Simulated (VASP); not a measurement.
# TaTi3 (I4mm) in VASP: notebook

Runs on TaTi3. Level: PBEsol. Tasks: single point.

Program: VASP 6.6.1. These are calculated values, not measurements. Logs are shortened: lines on timing, memory, paths and dates and some standing lists are left out, and cuts for length are marked.

## 1. The cell of the first run

Symmetry: I4mm, No. 107, tetragonal system. The conventional cell has a = 4.620 Å, b = 4.620 Å, c = 6.533 Å, α = 90.00°, β = 90.00°, γ = 90.00°. Ti (site symmetry 2mm) has 10 Ti at 2.72 to 3.27 Å and 4 Ta at 2.83 Å within 3.6 Å. Ti (site symmetry 4mm) has 8 Ti at 2.72 to 2.95 Å and 6 Ta at 3.07 to 3.47 Å within 3.6 Å. Ta (site symmetry 4mm) has 14 Ti at 2.83 to 3.47 Å within 3.7 Å.

## 2. Single point, PBEsol

Input file INCAR:

```
SYSTEM = TaTi3
ALGO = Normal
EDIFF = 1E-6
ENCUT = 520
GGA = PS
ISIF = 2
ISMEAR = -1
LASPH = .TRUE.
LCHARG = .TRUE.
LELF = .TRUE.
LREAL = .FALSE.
LVHAR = .TRUE.
LWAVE = .FALSE.
NBANDS = 32
NELM = 80
PREC = Accurate
SIGMA = 0.15
```

Input file KPOINTS:

```
k-points
0
G
  6 6 6
  0 0 0
```

Input file POSCAR:

```
TaTi3
1.0
    0.0000000000      3.2665280000      3.2665280000
    3.2665280000      0.0000000000      3.2665280000
    3.2665280000      3.2665280000      0.0000000000
Ti Ta
3 1
Direct
    0.2500000000      0.2500000000      0.2500000000
    0.7500000000      0.7500000000      0.7500000000
    0.4693864556      0.5306135444      0.4693864556
    0.0000000000      0.0000000000      0.0000000000
```

Potentials or basis: VASP PAW PBE potentials, release 64 (Ti_sv, Ta_pv).

The run is started by

```bash
$ cat potpaw_PBE.64/Ti_sv/POTCAR potpaw_PBE.64/Ta_pv/POTCAR > POTCAR
$ mpirun -np 1 vasp_std > vasp.out
```

OUTCAR:

```text
SYSTEM = TaTi3
   EDIFF = 1E-6
   ENCUT = 520
   GGA = PS
   ISIF = 2
   ISMEAR = -1
   LASPH = .TRUE.
   LREAL = .FALSE.
   NELM = 80
   PREC = Accurate

 ion  position               nearest neighbor table
   1  0.250  0.250  0.250-   3 2.72   3 2.72   4 2.83   4 2.83   4 2.83   4 2.83
   2  0.750  0.750  0.750-   3 2.72   3 2.72   4 2.83   4 2.83   4 2.83   4 2.83
   3  0.469  0.531  0.469-   1 2.72   1 2.72   2 2.72   2 2.72   4 3.07
   4  0.000  0.000  0.000-   2 2.83   2 2.83   2 2.83   1 2.83   2 2.83   1 2.83   1 2.83   1 2.83
                             3 3.07

  LATTYP: Found a face centered cubic cell.
 ALAT       =     6.5330560000

  Lattice vectors:

 A1 = (   0.0000000000,   3.2665280000,   3.2665280000)
 A2 = (   3.2665280000,   0.0000000000,   3.2665280000)
 A3 = (   3.2665280000,   3.2665280000,   0.0000000000)

Analysis of symmetry for initial positions (statically):
=====================================================================
 Subroutine PRICEL returns:
 Original cell was already a primitive cell.

 Routine SETGRP: Setting up the symmetry group for a
 face centered cubic supercell.

 Subroutine GETGRP returns: Found  8 space group operations
 (whereof  8 operations were pure point group operations)
 out of a pool of 48 trial point group operations.

The static configuration has the point symmetry C_4v.

Analysis of symmetry for dynamics (positions and initial velocities):
=====================================================================
 Subroutine PRICEL returns:
 Original cell was already a primitive cell.

 Routine SETGRP: Setting up the symmetry group for a
 face centered cubic supercell.

 Subroutine GETGRP returns: Found  8 space group operations
 (whereof  8 operations were pure point group operations)
 out of a pool of 48 trial point group operations.

The dynamic configuration has the point symmetry C_4v.

 Subroutine INISYM returns: Found  8 space group operations
 (whereof  8 operations are pure point group operations),
 and found     1 'primitive' translations

----------------------------------------------------------------------------------------

                                     Primitive cell

  volume of cell :      69.7090

  direct lattice vectors                    reciprocal lattice vectors
     0.000000000  3.266528000  3.266528000    -0.153067722  0.153067722  0.153067722
     3.266528000  0.000000000  3.266528000     0.153067722 -0.153067722  0.153067722
     3.266528000  3.266528000  0.000000000     0.153067722  0.153067722 -0.153067722

  length of vectors
     4.619568199  4.619568199  4.619568199     0.265121072  0.265121072  0.265121072

  position of ions in fractional coordinates (direct lattice)
     0.250000000  0.250000000  0.250000000
     0.750000000  0.750000000  0.750000000
     0.469386456  0.530613544  0.469386456
     0.000000000  0.000000000  0.000000000

  ion indices of the primitive-cell ions
   primitive index   ion index
                 1           1
                 2           2
                 3           3
                 4           4

----------------------------------------------------------------------------------------

 KPOINTS: k-points

Automatic generation of k-mesh.
 Grid dimensions read from file:
 generate k-points for:    6    6    6

 Generating k-lattice:

  Cartesian coordinates                     Fractional coordinates (reciprocal lattice)
    -0.025511287  0.025511287  0.025511287     0.166666667  0.000000000  0.000000000
     0.025511287 -0.025511287  0.025511287     0.000000000  0.166666667  0.000000000
     0.025511287  0.025511287 -0.025511287     0.000000000  0.000000000  0.166666667

  Length of vectors
     0.044186845  0.044186845  0.044186845

  Shift w.r.t. Gamma in fractional coordinates (k-lattice)
     0.000000000  0.000000000  0.000000000

 Subroutine IBZKPT returns following result:
 ===========================================

 Found     30 irreducible k-points:

 Following reciprocal coordinates:
            Coordinates               Weight
  0.000000  0.000000  0.000000      1.000000
  0.166667  0.000000  0.000000      8.000000
  0.333333  0.000000  0.000000      8.000000
  0.500000  0.000000  0.000000      4.000000
  0.166667  0.166667  0.000000      4.000000
  0.166667  0.000000  0.166667      2.000000
[... 16 lines left out ...]
  0.500000  0.333333  0.166667      8.000000
  0.166667  0.500000  0.333333      8.000000
 [... further k-points ...]
   k-points           NKPTS =     30   k-points in BZ     NKDIM =     30   number of bands    NBANDS=     32
   number of dos      NEDOS =    301   number of ions     NIONS =      4
   total plane-waves  NPLWV =  46656
   dimension x,y,z NGX =    36 NGY =   36 NGZ =   36
   dimension x,y,z NGXF=    72 NGYF=   72 NGZF=   72
   ions per type =               3   1
   NGX,Y,Z   is equivalent  to a cutoff of  12.96, 12.96, 12.96 a.u.
   NGXF,Y,Z  is equivalent  to a cutoff of  25.91, 25.91, 25.91 a.u.
 SYSTEM =  TaTi3
   PREC   = accura    normal or accurate (medium, high low for compatibility)
   ISTART =      0    job   : 0-new  1-cont  2-samecut
   ICHARG =      2    charge: 1-file 2-atom 10-const
   ISPIN  =      1    spin polarized calculation?
   LNONCOLLINEAR =      F non collinear calculations
   LSORBIT =      F    spin-orbit coupling
   LASPH  =      T    aspherical Exc in radial PAW
   ENCUT  =  520.0 eV  38.22 Ry    6.18 a.u.   8.59  8.59  8.59*2*pi/ulx,y,z
   NELM   =     80;   NELMIN=  2; NELMDL= -5     # of ELM steps
   EDIFF  = 0.1E-05   stopping-criterion for ELM
   LREAL  =      F    real-space projection
   EDIFFG = 0.1E-04   stopping-criterion for IOM
   NSW    =      0    number of steps for IOM
   IBRION =     -1    ionic relax: 0-MD 1-quasi-New 2-CG
   NFREE  =      0    steps in history (QN), initial steepest desc. (CG)
   ISIF   =      2    stress and relaxation
   ISYM   =      2    0-nonsym 1-usesym 2-fastsym
   POTIM  = 0.5000    time-step for ionic-motion
   TEBEG  =    0.0;   TEEND  =   0.0 temperature during run
   PSTRESS=    0.0 pullay stress
   NELECT =      47.0000    total number of electrons
   NUPDOWN=      -1.0000    fix difference up-down
   EMIN   =  10.00;   EMAX   =-10.00  energy-range for DOS
   EFERMI =   0.00;   METHOD = LEGACY
   ISMEAR =    -1;   SIGMA  =   0.15  broadening in eV -4-tet -1-fermi 0-gaus
   EFERMI_NEDOS =   21; number of points for ismear=-14 and -15
   IALGO  =     38    algorithm
   IMIX   =      4    mixing-type and parameters
     AMIX     =   0.40;   BMIX     =  1.00
     AMIX_MAG =   1.60;   BMIX_MAG =  1.00
  volume/ion in A,a.u.               =      17.43       117.60
  Fermi-wavevector in a.u.,A,eV,Ry     =   1.435526  2.712751 28.038001  2.060735
  Thomas-Fermi vector in A             =   2.554815
   LORBIT       =      0    0 simple, 1 ext, 2 COOP (PROOUT), +10 PAW based schemes
   GGA     = PS    functional components
   LHFCALC =     F    Hartree Fock is set to
   AEXX    =    0.0000 exact exchange contribution
   IVDW    =     0    specifies the selected vdW correction
   LEPSILON=     F    determine dielectric tensor
   LRPA    =     F    only Hartree local field effects (RPA)
 non-spin polarized calculation
  energy-cutoff  :      520.00
  volume of cell :       69.71
 maximum number of plane-waves:      1895
 NGX is ok and might be reduce to    36
   NGX = 17   NGY = 17   NGZ = 17

 number of electron      46.9999992 magnetization

 Free energy of the ion-electron system (eV)
  ---------------------------------------------------
  ext. energy  EPLUGINS =         0.00000000
  ---------------------------------------------------
  free energy    TOTEN  =       -37.43344320 eV

  energy without entropy =      -36.88631754  energy(sigma->0) =      -37.15988037

 E-fermi :   7.3422     XC(G=0): -11.9464

 val. band max:        7.3275341303   @ k =  -0.3333   0.3333   0.1667
 cond. band min:       7.3424544606   @ k =   0.5000   0.3333   0.1667
 fundamental gap:      0.0149203303
 Fermi energy:         7.3421575388

 k-point     1 :       0.0000    0.0000    0.0000
  band No.  band energies     occupation
      1     -48.9621      2.00000
      2     -48.7123      2.00000
      3     -48.7083      2.00000
      4     -26.3437      2.00000
      5     -26.3437      2.00000
      6     -26.3420      2.00000
[... 24 lines left out ...]
     31      10.5530      0.00000
     32      11.4575      0.00000

 k-point     2 :       0.1667    0.0000    0.0000
  band No.  band energies     occupation
      1     -48.9566      2.00000
      2     -48.7147      2.00000
      3     -48.7116      2.00000
      4     -26.3491      2.00000
      5     -26.3482      2.00000
      6     -26.3463      2.00000
[... 24 lines left out ...]
     31      10.5072      0.00000
     32      10.5812      0.00000

 k-point     3 :       0.3333    0.0000    0.0000
  band No.  band energies     occupation
      1     -48.9449      2.00000
      2     -48.7230      2.00000
      3     -48.7156      2.00000
      4     -26.3595      2.00000
      5     -26.3590      2.00000
      6     -26.3473      2.00000
[... 24 lines left out ...]
     31      10.3433      0.00000
     32      10.4140      0.00000

 k-point     4 :       0.5000    0.0000    0.0000
  band No.  band energies     occupation
      1     -48.9386      2.00000
      2     -48.7280      2.00000
      3     -48.7172      2.00000
      4     -26.3646      2.00000
      5     -26.3642      2.00000
      6     -26.3430      2.00000
[... 654 lines left out ...]
     31       9.9443      0.00000
     32      10.1047      0.00000

 k-point    23 :       0.5000    0.3333    0.1667
  band No.  band energies     occupation
      1     -48.9354      2.00000
      2     -48.7257      2.00000
      3     -48.7228      2.00000
      4     -26.3814      2.00000
      5     -26.3759      2.00000
      6     -26.3388      2.00000
[... 24 lines left out ...]
     31      10.0855      0.00000
     32      10.1068      0.00000

 k-point    24 :       0.1667    0.5000    0.3333
  band No.  band energies     occupation
      1     -48.9362      2.00000
      2     -48.7277      2.00000
      3     -48.7200      2.00000
      4     -26.3803      2.00000
      5     -26.3767      2.00000
      6     -26.3393      2.00000
[... 24 lines left out ...]
     31      10.0039      0.00000
     32      10.1961      0.00000

 [... further k-points ...]

------------------------ aborting loop because EDIFF is reached ----------------------------------------

  FORCE on cell =-STRESS in cart. coord.  units (eV):
  Direction    XX          YY          ZZ          XY          YZ          ZX
  --------------------------------------------------------------------------------------
  -------------------------------------------------------------------------------------
  Total       -1.7028384     -2.0116681     -1.7028384     -0.0000000      0.0000000      0.0000000
  in kB      -39.1376620    -46.2357339    -39.1376620     -0.0000000      0.0000000      0.0000000
  external PRESSURE =     -41.5036859 kB  Pullay stress =       0.0000000 kB

 VOLUME and BASIS-vectors are now :
 -----------------------------------------------------------------------------
  energy-cutoff  :      520.00
  volume of cell :       69.71
      direct lattice vectors                 reciprocal lattice vectors
     0.000000000  3.266528000  3.266528000    -0.153067722  0.153067722  0.153067722
     3.266528000  0.000000000  3.266528000     0.153067722 -0.153067722  0.153067722
     3.266528000  3.266528000  0.000000000     0.153067722  0.153067722 -0.153067722

 POSITION                                       TOTAL-FORCE (eV/Angst)
 -----------------------------------------------------------------------------------
      1.63326      1.63326      1.63326        -0.000000     -0.422926     -0.000000
      4.89979      4.89979      4.89979         0.000000     -0.422926      0.000000
      3.26653      3.06653      3.26653         0.000000      0.437982      0.000000
      0.00000      0.00000      0.00000         0.000000      0.407870      0.000000
 -----------------------------------------------------------------------------------
    total drift:                                0.000000     -0.000655      0.000000

  FREE ENERGIE OF THE ION-ELECTRON SYSTEM (eV)
  ---------------------------------------------------
  free  energy   TOTEN  =       -37.4334431998 eV

  energy  without entropy=      -36.8863175380  energy(sigma->0) =      -37.15988037
```

Wall time 1.9 min (1 thread of AMD EPYC 7R43 (Zen 3), shared host); peak memory 0.2 GiB.

What came out:

```
Free energy   : -37.4334 eV
Pressure      : -4.2 GPa
Largest force : 0.438 eV/Å
```

Forces in eV/Å, atoms in the order of the input:
```
Ti   0.000 -0.423  0.000
Ti   0.000 -0.423  0.000
Ti   0.000  0.438  0.000
Ta   0.000  0.408  0.000
```

Caveat: the PAW data sets were made with another functional, which shifts forces and pressure a little; spin-orbit coupling is left out, which moves the levels of the heavy elements.

(Part 1 of 2 ends here.)
